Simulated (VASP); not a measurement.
# CuSi31 (a cell with a defect) in VASP: notebook, part 3 of 3

VASP 6.6.1. Earlier steps stand in the parts before.

## Step 5: Single point, PBE

Input file INCAR:

```
SYSTEM = CuSi31
PREC = Accurate
ENCUT = 520
EDIFF = 1E-6
ISMEAR = 0
SIGMA = 0.01
LREAL = Auto
LASPH = .TRUE.
NELM = 120
ALGO = Normal
ISIF = 2
LWAVE = .FALSE.
LCHARG = .FALSE.
GGA = PE
NELECT = 134.0
NBANDS = 90
GGA_COMPAT = .FALSE.
```

Input file KPOINTS:

```
Automatic mesh
0
Gamma
  1 1 1
  0.25 0.25 0.25
```

Input file POSCAR:

```
CuSi31
1.0
   -5.4697269702      5.4697269702      5.4697269702
    5.4697269702     -5.4697269702      5.4697269702
    5.4697269702      5.4697269702     -5.4697269702
Si Cu
31 1
Direct
    0.0051840592      0.0032792751      0.2535324626
    0.0051347888      0.2534280635      0.0033933615
   -0.0052333668      0.4980349124      0.7482835096
   -0.0053029241      0.7482866105      0.4982030262
    0.2423007463     -0.0077248440     -0.0077406567
    0.2496487969      0.2505435575      0.7452837073
    0.2627764367      0.5176690528      0.5176222984
    0.2497665264      0.7454231121      0.2506431293
    0.4999141981      0.0064971252      0.7490361914
    0.5000412761      0.2440602810      0.4812390413
    0.4998460968      0.4809245704      0.2438607771
    0.4999511935      0.7488852013      0.0067452067
    0.7500599966     -0.0045422922      0.5006935769
    0.7573366903      0.2498126214      0.2498414050
    0.7501565159      0.5007310423     -0.0044285962
    0.7371114486      0.7548546702      0.7550296281
   -0.0001262009     -0.0006387606      0.4993861652
    0.0162378230      0.2570911826      0.2572419800
    0.0000044271      0.4994022389     -0.0005382518
   -0.0166597544      0.7406355954      0.7408236606
    0.2471534699     -0.0077254233      0.2430169814
    0.2470178938      0.2429893357     -0.0079128424
    0.2491946636      0.5030407240      0.7558127128
    0.2490319913      0.7557552440      0.5030222628
    0.4998453096     -0.0007384862     -0.0005535211
    0.4998980264      0.2580943574      0.7416810288
    0.4998409168      0.7414202456      0.2582142599
    0.7507163695      0.0065599616      0.7537897336
    0.7527482688      0.2449523231      0.4958688151
    0.7527946916      0.4958902993      0.2450572985
    0.7507957418      0.7538249972      0.0067343857
    0.4999576954      0.4993706960      0.4992720525
```

Potentials or basis: VASP PAW PBE potentials, release 64 (Si, Cu).

The run is started by

```bash
$ cat potpaw_PBE.64/Si/POTCAR potpaw_PBE.64/Cu/POTCAR > POTCAR
$ mpirun -np 1 vasp_std > vasp.out
```

OUTCAR:

```text
SYSTEM = CuSi31
   PREC = Accurate
   ENCUT = 520
   EDIFF = 1E-6
   ISMEAR = 0
   LREAL = Auto
   LASPH = .TRUE.
   NELM = 120
   ISIF = 2
   GGA = PE
   NELECT = 134.0

 ion  position               nearest neighbor table
   1  0.005  0.003  0.254-  17 2.36  18 2.36  21 2.36  31 2.37
   2  0.005  0.253  0.003-  19 2.36  18 2.36  22 2.36  28 2.37
   3  0.995  0.498  0.748-  19 2.36  20 2.36  29 2.36  23 2.37
   4  0.995  0.748  0.498-  17 2.36  20 2.36  30 2.36  24 2.37
   5  0.242  0.992  0.992-  21 2.36  22 2.36  25 2.40  20 2.41
   6  0.250  0.251  0.745-  17 2.36  26 2.36  23 2.36  22 2.37
[... 24 lines left out ...]
  31  0.751  0.754  0.007-  16 2.35  12 2.36  15 2.36   1 2.37
  32  0.500  0.499  0.499-  11 2.37  10 2.37   7 2.37  16 2.37

  LATTYP: Found a body centered cubic cell.
 ALAT       =    10.9394539404

  Lattice vectors:

 A1 = (  -5.4697269702,   5.4697269702,   5.4697269702)
 A2 = (   5.4697269702,  -5.4697269702,   5.4697269702)
 A3 = (   5.4697269702,   5.4697269702,  -5.4697269702)

Analysis of symmetry for initial positions (statically):
=====================================================================
 Subroutine PRICEL returns:
 Original cell was already a primitive cell.

 Routine SETGRP: Setting up the symmetry group for a
 body centered cubic supercell.

 Subroutine GETGRP returns: Found  1 space group operations
 (whereof  1 operations were pure point group operations)
 out of a pool of 48 trial point group operations.

The static configuration has the point symmetry C_1 .

Analysis of symmetry for dynamics (positions and initial velocities):
=====================================================================
 Subroutine PRICEL returns:
 Original cell was already a primitive cell.

 Routine SETGRP: Setting up the symmetry group for a
 body centered cubic supercell.

 Subroutine GETGRP returns: Found  1 space group operations
 (whereof  1 operations were pure point group operations)
[... 162 lines left out ...]
   LORBIT       =      0    0 simple, 1 ext, 2 COOP (PROOUT), +10 PAW based schemes
   GGA     = PE    functional components
   LHFCALC =     F    Hartree Fock is set to
   AEXX    =    0.0000 exact exchange contribution
   IVDW    =     0    specifies the selected vdW correction
   LEPSILON=     F    determine dielectric tensor
   LRPA    =     F    only Hartree local field effects (RPA)
 non-spin polarized calculation
 Gauss-broadening in eV      SIGMA  =   0.01
  energy-cutoff  :      520.00
  volume of cell :      654.57
 maximum number of plane-waves:     17604
 NGX is ok and might be reduce to    70
   NGX = 35   NGY = 35   NGZ = 35

 number of electron     134.0000013 magnetization

 Free energy of the ion-electron system (eV)
  ---------------------------------------------------
  ext. energy  EPLUGINS =         0.00000000
  ---------------------------------------------------
  free energy    TOTEN  =      -173.09063151 eV

  energy without entropy =     -173.09063151  energy(sigma->0) =     -173.09063151

 E-fermi :   5.5416     XC(G=0):  -9.2996

 val. band max:        5.4531084820   @ k =   0.2500   0.2500   0.2500
 cond. band min:       5.7744410460   @ k =   0.2500   0.2500   0.2500
 fundamental gap:      0.3213325641
 Fermi energy:         5.5416196392

 k-point     1 :       0.2500    0.2500    0.2500
  band No.  band energies     occupation
      1      -5.4755      2.00000
      2      -5.4746      2.00000
      3      -5.4506      2.00000
      4      -5.2420      2.00000
      5      -3.6261      2.00000
      6      -3.6253      2.00000
[... 71 lines left out ...]
     78       7.2693      0.00000
     79       7.3179      0.00000
 [bands above 79 left out]

------------------------ aborting loop because EDIFF is reached ----------------------------------------

  FORCE on cell =-STRESS in cart. coord.  units (eV):
  Direction    XX          YY          ZZ          XY          YZ          ZX
  --------------------------------------------------------------------------------------
  -------------------------------------------------------------------------------------
  Total       -0.7236378    -14.7734029    -14.7900933      0.0019908     -0.0057639     -0.0244754
  in kB       -1.7712297    -36.1604802    -36.2013327      0.0048728     -0.0141081     -0.0599079
  external PRESSURE =     -24.7110142 kB  Pullay stress =       0.0000000 kB

 VOLUME and BASIS-vectors are now :
 -----------------------------------------------------------------------------
  energy-cutoff  :      520.00
  volume of cell :      654.57
      direct lattice vectors                 reciprocal lattice vectors
    -5.469726970  5.469726970  5.469726970     0.000000000  0.091412241  0.091412241
     5.469726970 -5.469726970  5.469726970     0.091412241  0.000000000  0.091412241
     5.469726970  5.469726970 -5.469726970     0.091412241  0.091412241  0.000000000

 POSITION                                       TOTAL-FORCE (eV/Angst)
 -----------------------------------------------------------------------------------
      1.37633      1.39717     -1.34046        -0.005603      0.001465     -0.000018
      1.37666     -1.33954      1.39571        -0.006098     -0.004978      0.001944
      1.37592      6.80989      4.07231        -0.005836      0.000849     -0.004555
      1.37724      4.07283      6.80861        -0.006677     -0.000796     -0.004285
      9.52954      1.32523      1.32541        -0.003203      0.000366      0.001291
      4.08139      4.07160     -1.34058         0.004503     -0.001680      0.002762
[... 24 lines left out ...]
      0.05340      0.02027      8.19303         0.000879      0.005730     -0.013055
      2.72767      2.73409      2.73517         0.010191      0.001709     -0.000029
 -----------------------------------------------------------------------------------
    total drift:                                0.009297     -0.005036     -0.003012

  FREE ENERGIE OF THE ION-ELECTRON SYSTEM (eV)
  ---------------------------------------------------
  free  energy   TOTEN  =      -173.0906315088 eV

  energy  without entropy=     -173.0906315088  energy(sigma->0) =     -173.09063151
```

Run time: 91 s. Hardware: 1 thread of Intel Xeon 6975P-C (Granite Rapids), shared host; peak memory 0.67 GiB.

Results:

| Item | Value |
| --- | --- |
| Free energy | -173.0906 eV |
| Largest force | 0.034 eV/Å |

Forces in eV/Å, atoms in the order of the input:
```
Si  -0.006  0.001  0.000
Si  -0.006 -0.005  0.002
Si  -0.006  0.001 -0.005
Si  -0.007 -0.001 -0.004
Si  -0.003  0.000  0.001
Si   0.005 -0.002  0.003
Si   0.006 -0.016 -0.025
Si   0.006 -0.001 -0.008
Si  -0.002 -0.002 -0.001
Si  -0.009  0.017 -0.027
Si  -0.007 -0.016  0.024
Si  -0.002 -0.004  0.004
Si   0.006  0.006 -0.005
Si  -0.001  0.003  0.001
Si   0.005  0.000  0.005
Si   0.002  0.011  0.020
Si  -0.001  0.002 -0.001
Si   0.017 -0.002  0.006
Si  -0.001 -0.001 -0.002
Si   0.012  0.000  0.009
Si   0.004 -0.002 -0.004
Si  -0.001  0.000 -0.013
Si  -0.001  0.005 -0.005
Si   0.002 -0.005  0.012
Si  -0.001 -0.001  0.001
Si  -0.016  0.003  0.000
Si  -0.011 -0.004  0.010
Si   0.002 -0.004  0.005
Si   0.003  0.002  0.012
Si   0.000  0.006  0.000
Si   0.001  0.006 -0.013
Cu   0.010  0.002  0.000
```

Levels at points of the mesh, in eV from the Fermi level:
```tsv
k point	band 63	band 64	band 65	band 66	band 67	band 68	band 69	band 70	band 71	band 72
(0.25, 0.25, 0.25)	-0.75	-0.73	-0.73	-0.68	-0.09	0.23	0.24	1.52	1.52	1.57
```

Caveat: the k points lie up to 0.81 Å⁻¹ apart; the cell carries a net charge on a neutralising background, which shifts energy and pressure; the cell is charged against a uniform background, so pressure and absolute levels hang on convention.
